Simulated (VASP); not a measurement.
# B2O: interstitial H from one void to a neighbouring one, part 5 of 5

How hard is this move in B2O: interstitial H from one void to a neighbouring one? Both ends are relaxed first, then a band of images between them. The start is a cell from a database of measured crystal structures.

VASP 6.6.1, plane waves and PAW; the level of theory is named at each step.

So far. Step 4 (Going on with the relaxation): H moved by 1.28 Å, so this state is no longer the site that was set up, and the path will join the minima actually found. Step 6 (Going on with the relaxation): The run ended after 22 ionic steps, 0.087 eV below its first step, once the forces on the free atoms met EDIFFG = -0.05.

### Step 7. Nudged elastic band

Level of this step: PBEsol; plane waves and PAW (O, B, H) (VASP).

Images on a straight line between the ends relax across the path, while springs keep them spaced along it.

INCAR

```
SYSTEM = B16HO8
PREC = Normal
ENCUT = 400
EDIFF = 1E-05
NELM = 120
ISMEAR = 1
SIGMA = 0.15
LREAL = Auto
ALGO = Fast
GGA = PS
NBANDS = 66
LWAVE = .FALSE.
LCHARG = .FALSE.
LASPH = .TRUE.
IMAGES = 3
SPRING = -5
IBRION = 3
POTIM = 0.15
NSW = 60
EDIFFG = -0.05
ISYM = 0
ISIF = 0
SMASS = 1
```

POSCAR

```
B16HO8
1.0
    5.1131979534      0.0000000000      0.0000000000
   -2.5565989766      4.4281593222      0.0000000000
    0.0000000000      0.0000000000      8.7113320315
O B H
8 16 1
Direct
    0.1337307772      0.3267756176      0.6571361755
    0.1340587306      0.8269700197      0.6567966172
    0.6347421285      0.3252963877      0.6571711779
    0.6347691751      0.8290306537      0.6572541925
    0.3003819155      0.1610901548      0.3388992676
    0.3004149444      0.6590773978      0.3388710444
    0.7996356520      0.1598981368      0.3257715843
    0.8042981170      0.6621132774      0.3361174933
    0.0575391098      0.2901779804      0.0071614551
    0.4395961545      0.9801082916      0.0437257619
    0.7565669676      0.3427855844      0.9972606701
    0.7586675453      0.9351472136      0.9979609042
    0.3925631684      0.2967150661      0.9746671808
    0.3926645243      0.6176774362      0.9747423707
    0.7890153986      0.1551739744      0.1423086997
    0.7012365287      0.6111481914      0.9495007662
    0.9659938573      0.9952249569      0.5971850422
    0.9659730717      0.4906187763      0.5971750205
    0.4701790036      0.9948976800      0.5968227098
    0.4684227731      0.4940939850      0.5983412491
    0.9723071661      0.9891628152      0.3984415680
    0.9722385322      0.5029172146      0.3983351169
    0.4585224811      0.9890487001      0.3983380431
    0.4682448214      0.4940782448      0.4008115773
    0.2181299716      0.8700314689      0.1222303014
```

KPOINTS

```
Automatic mesh
0
Gamma
4 4 2
0 0 0
```

00/POSCAR

```
B16HO8
1.0
    5.1131979534      0.0000000000      0.0000000000
   -2.5565989766      4.4281593222      0.0000000000
    0.0000000000      0.0000000000      8.7113320315
O B H
8 16 1
Direct
    0.1337307772      0.3267756176      0.6571361755
    0.1340587306      0.8269700197      0.6567966172
    0.6347421285      0.3252963877      0.6571711779
    0.6347691751      0.8290306537      0.6572541925
    0.3003819155      0.1610901548      0.3388992676
    0.3004149444      0.6590773978      0.3388710444
    0.7996356520      0.1598981368      0.3257715843
    0.8042981170      0.6621132774      0.3361174933
    0.0575391098      0.2901779804      0.0071614551
    0.4395961545      0.9801082916      0.0437257619
    0.7565669676      0.3427855844      0.9972606701
    0.7586675453      0.9351472136      0.9979609042
    0.3925631684      0.2967150661      0.9746671808
    0.3926645243      0.6176774362      0.9747423707
    0.7890153986      0.1551739744      0.1423086997
    0.7012365287      0.6111481914      0.9495007662
    0.9659938573      0.9952249569      0.5971850422
    0.9659730717      0.4906187763      0.5971750205
    0.4701790036      0.9948976800      0.5968227098
    0.4684227731      0.4940939850      0.5983412491
    0.9723071661      0.9891628152      0.3984415680
    0.9722385322      0.5029172146      0.3983351169
    0.4585224811      0.9890487001      0.3983380431
    0.4682448214      0.4940782448      0.4008115773
    0.2181299716      0.8700314689      0.1222303014
```

01/POSCAR

```
B16HO8
1.0
    5.1131979534      0.0000000000      0.0000000000
   -2.5565989766      4.4281593222      0.0000000000
    0.0000000000      0.0000000000      8.7113320315
O B H
8 16 1
Direct
    0.1398449893      0.3258506237      0.6592661373
    0.1400612154      0.8258925686      0.6586267738
    0.6405400694      0.3246349017      0.6590264718
    0.6405808535      0.8272719876      0.6588278750
    0.3063559023      0.1597542534      0.3395119134
    0.3061879818      0.6582331539      0.3398466453
    0.8059189318      0.1590699789      0.3297398056
    0.8092017644      0.6607310570      0.3389060178
    0.0811820468      0.2924959795      0.0023130376
    0.3681657935      0.9762375382      0.0264687233
    0.6877189084      0.2463878282      0.9963793398
    0.7732968151      0.9420929419      0.9940990380
    0.4148045596      0.2963714877      0.9793847816
    0.4148328624      0.6202584694      0.9852269484
    0.7962360946      0.1894156995      0.1019342275
    0.7328839382      0.6153758577      0.9649948773
    0.9725086045      0.9941020208      0.5986065368
    0.9724368830      0.4901395249      0.5987841222
    0.4754965238      0.9935256047      0.5981768448
    0.4737924555      0.4926680948      0.5995027582
    0.9772932032      0.9897650224      0.4000989370
    0.9771016360      0.4992179106      0.4002642458
    0.4666706228      0.9891954609      0.3996851440
    0.4734613713      0.4925555733      0.4018639800
    0.1513035292      0.8106881345      0.1251689560
```

02/POSCAR

```
B16HO8
1.0
    5.1131979534      0.0000000000      0.0000000000
   -2.5565989766      4.4281593222      0.0000000000
    0.0000000000      0.0000000000      8.7113320315
O B H
8 16 1
Direct
    0.1459592015      0.3249256298      0.6613960990
    0.1460637001      0.8248151174      0.6604569305
    0.6463380103      0.3239734157      0.6608817657
    0.6463925318      0.8255133214      0.6604015575
    0.3123298892      0.1584183520      0.3401245592
    0.3119610192      0.6573889100      0.3408222462
    0.8122022116      0.1582418209      0.3337080269
    0.8141054117      0.6593488366      0.3416945423
    0.1048249838      0.2948139786     -0.0025353799
    0.2967354324      0.9723667848      0.0092116847
    0.6188708492      0.1499900719      0.9954980096
    0.7879260848      0.9490386702      0.9902371718
    0.4370459509      0.2960279094      0.9841023824
    0.4370012004      0.6228395026      0.9957115261
    0.8034567905      0.2236574246      0.0615597553
    0.7645313478      0.6196035240      0.9804889884
    0.9790233517      0.9929790848      0.6000280315
    0.9789006944      0.4896602736      0.6003932240
    0.4808140440      0.9921535294      0.5995309798
    0.4791621380      0.4912422046      0.6006642674
    0.9822792404      0.9903672296      0.4017563060
    0.9819647397      0.4955186066      0.4021933748
    0.4748187645      0.9893422217      0.4010322448
    0.4786779212      0.4910329018      0.4029163827
    0.0844770869      0.7513448002      0.1281076105
```

03/POSCAR

```
B16HO8
1.0
    5.1131979534      0.0000000000      0.0000000000
   -2.5565989766      4.4281593222      0.0000000000
    0.0000000000      0.0000000000      8.7113320315
O B H
8 16 1
Direct
    0.1520734136      0.3240006358      0.6635260608
    0.1520661848      0.8237376663      0.6622870872
    0.6521359512      0.3233119296      0.6627370596
    0.6522042102      0.8237546552      0.6619752400
    0.3183038760      0.1570824507      0.3407372049
    0.3177340567      0.6565446660      0.3417978471
    0.8184854913      0.1574136630      0.3376762482
    0.8190090591      0.6579666163      0.3444830668
    0.1284679209      0.2971319776     -0.0073837973
    0.2253050714      0.9684960313     -0.0080453540
    0.5500227899      0.0535923157      0.9946166794
    0.8025553546      0.9559843984      0.9863753057
    0.4592873422      0.2956843310      0.9888199832
    0.4591695384      0.6254205359      1.0061961038
    0.8106774864      0.2578991497      0.0211852831
    0.7961787574      0.6238311903      0.9959830994
    0.9855380989      0.9918561488      0.6014495262
    0.9853645058      0.4891810222      0.6020023258
    0.4861315642      0.9907814540      0.6008851149
    0.4845318204      0.4898163144      0.6018257766
    0.9872652775      0.9909694367      0.4034136751
    0.9868278434      0.4918193026      0.4041225038
    0.4829669062      0.9894889825      0.4023793457
    0.4838944712      0.4895102303      0.4039687854
    0.0176506445      0.6920014658      0.1310462650
```

04/POSCAR

```
B16HO8
1.0
    5.1131979534      0.0000000000      0.0000000000
   -2.5565989766      4.4281593222      0.0000000000
    0.0000000000      0.0000000000      8.7113320315
O B H
8 16 1
Direct
    0.1581876257      0.3230756419      0.6656560225
    0.1580686696      0.8226602152      0.6641172438
    0.6579338921      0.3226504436      0.6645923535
    0.6580158886      0.8219959891      0.6635489225
    0.3242778628      0.1557465493      0.3413498507
    0.3235070941      0.6557004221      0.3427734480
    0.8247687711      0.1565855050      0.3416444695
    0.8239127065      0.6565843959      0.3472715913
    0.1521108579      0.2994499767     -0.0122322148
    0.1538747104      0.9646252779     -0.0253023926
    0.4811747307     -0.0428054405      0.9937353491
    0.8171846244      0.9629301267      0.9825134395
    0.4815287334      0.2953407526      0.9935375840
    0.4813378765      0.6280015691      1.0166806815
    0.8178981824      0.2921408748     -0.0191891891
    0.8278261669      0.6280588566      1.0114772105
    0.9920528461      0.9907332127      0.6028710208
    0.9918283171      0.4887017708      0.6036114275
    0.4914490844      0.9894093787      0.6022392499
    0.4899015028      0.4883904242      0.6029872857
    0.9922513146      0.9915716439      0.4050710441
    0.9916909472      0.4881199986      0.4060516327
    0.4911150479      0.9896357433      0.4037264466
    0.4891110211      0.4879875588      0.4050211881
   -0.0491757978      0.6326581314      0.1339849196
```

Potentials, in the order of the species: O, B and H (PBE family, release 64).

Run with:

```
> mpirun -np 3 vasp_std
```

What it wrote:

```text
[banner, memory and clock lines left out]
running    3 mpi-ranks, on    1 nodes
 each image running on    1 cores
[...]
01/POSCAR found :  3 types and      25 ions
 [... a notice as in an earlier step ...]

 LDA part: xc-table for (Slater+PW92), standard interpolation
[...]
00/POSCAR found :  3 types and      25 ions
[...]
04/POSCAR found :  3 types and      25 ions
 POSCAR, INCAR and KPOINTS ok, starting setup
[...]
entering main loop
       N       E                     dE             d eps       ncg     rms          rms(c)
DAV:   1     0.356481316681E+03    0.35648E+03   -0.42805E+04  2640   0.112E+03
DAV:   2    -0.156073257865E+03   -0.51255E+03   -0.48732E+03  3264   0.270E+02
DAV:   3    -0.185338976612E+03   -0.29266E+02   -0.28839E+02  3176   0.647E+01
DAV:   4    -0.185793673814E+03   -0.45470E+00   -0.45311E+00  3256   0.823E+00
[...]
RMM:  13    -0.171187029792E+03    0.20861E-04   -0.37531E-04  2767   0.577E-02    0.140E-02
RMM:  14    -0.171187043341E+03   -0.13549E-04   -0.12635E-04  2692   0.357E-02    0.126E-02
RMM:  15    -0.171187039764E+03    0.35762E-05   -0.21538E-05  1785   0.158E-02
   1 F= -.17118704E+03 E0= -.17118644E+03  d E =-.171187E+03
[... from here on, the cycles between the ionic steps are left out ...]
   2 F= -.17331734E+03 E0= -.17331655E+03  d E =-.213030E+01
   6 F= -.17396413E+03 E0= -.17396173E+03  d E =0.556398E-01
  11 F= -.17471508E+03 E0= -.17471554E+03  d E =-.245494E+00
  16 F= -.17568830E+03 E0= -.17568782E+03  d E =-.135477E+00
  21 F= -.17614650E+03 E0= -.17614589E+03  d E =-.683934E-01
  26 F= -.17633624E+03 E0= -.17633478E+03  d E =-.185844E-01
  31 F= -.17633526E+03 E0= -.17633297E+03  d E =0.208709E-02
  36 F= -.17642879E+03 E0= -.17642564E+03  d E =-.437954E-01
  41 F= -.17677216E+03 E0= -.17676662E+03  d E =-.638351E-01
  46 F= -.17695809E+03 E0= -.17695283E+03  d E =-.224446E-01
  51 F= -.17701865E+03 E0= -.17701417E+03  d E =-.781666E-02
  56 F= -.17704390E+03 E0= -.17704010E+03  d E =-.391683E-02
  59 F= -.17705390E+03 E0= -.17705039E+03  d E =-.309532E-02
  60 F= -.17705679E+03 E0= -.17705336E+03  d E =-.288951E-02
damped:  g(F)=  0.243E-01 g(S)=  0.000E+00 dE (1.order)=-0.482E-01
```

Run time: 83 min. Hardware: 3 MPI ranks of AMD EPYC 7R43, shared host; peak memory 0.77 GiB.

Parts of OUTCAR (step 7):

```text
  tangential force (eV/A)        -1.949387
  left and right image   0.881570  0.980330 A

  tangential force (eV/A)        -1.945431
  left and right image   0.896582  0.997921 A

 k-point     1 :       0.0000    0.0000    0.0000
  band No.  band energies     occupation
    ...
     45       4.0786      2.00000
     46       4.1433      2.00000
     47       4.8009      2.00000
     48       5.5990      2.00000
     49       6.6143      0.76281
     50       7.2471     -0.00000
     51       7.3535     -0.00000
     52       7.4547     -0.00000
     53       8.3223     -0.00000
     54       8.7917     -0.00000
    ...

 POSITION                                       TOTAL-FORCE (eV/Angst)
 -----------------------------------------------------------------------------------
     -0.07030      1.43934      5.73120         0.010077      0.004410     -0.015404
     -1.34372      3.65568      5.73560         0.006242      0.002478     -0.009160
      2.49471      1.43816      5.73114         0.011434     -0.003299      0.005045
      1.21109      3.66132      5.73568         0.004591      0.008388     -0.002017
      1.21739      0.70022      2.94658        -0.010767      0.009192      0.011630
     -0.06660      2.92386      2.94420         0.004233     -0.018735      0.019658
      3.78573      0.71232      2.85628        -0.035258     -0.026037     -0.016213
      2.50143      2.92336      2.94378         0.016370      0.007685     -0.011614
     -0.45291      1.19585      0.00605        -0.290332     -0.167202     -0.145031
     -0.69416      4.00094     -0.01061         1.262494      0.763854      0.573504
      2.93360      1.29646      8.77594        -0.082062      0.255734     -0.052709
      1.38025      4.06260      8.80185         0.023568     -0.188594     -0.076950
      1.23815      1.19550      8.38080        -0.212626     -0.083177      0.088408
      0.39948      2.65383      8.40566        -0.175401     -0.155453      0.038696
[...]
-----------------------------------------------------------------------------------
    total drift:                               -0.002680      0.026381     -0.001840

  FREE ENERGIE OF THE ION-ELECTRON SYSTEM (eV)
  ---------------------------------------------------
  free  energy   TOTEN  =      -177.0567890256 eV

  energy  without entropy=     -177.0464921560  energy(sigma->0) =     -177.05335674

  tangential force (eV/A)        -1.938425
  left and right image   0.911859  1.016027 A

[... 5 parts as in an earlier step ...]

[... 10 further parts left out ...]
[key lines of the parts left out:]
E-fermi :   6.5930
```

The band used up its steps before its forces met the threshold, so no barrier is taken from it.

### Step 8. Results

| Property | Result |
| --- | --- |
| result | none |

The session ends without its result: «nudged elastic band» used up its steps.

[Lines on the potential files, build, host, timing and source positions are cut from VASP's logs without a mark.]

[Logs are printed without paths, hosts, clocks, repeated set-up lines and the standing remarks that a program may print on its own settings, such as how far it seeks lower states.]

[Hosts, paths, dates, database ids (printed as entryN), source tags and the programs' standing remarks are cut or masked in the printed files.]

[Runs that stopped without an error message from VASP are left out.]
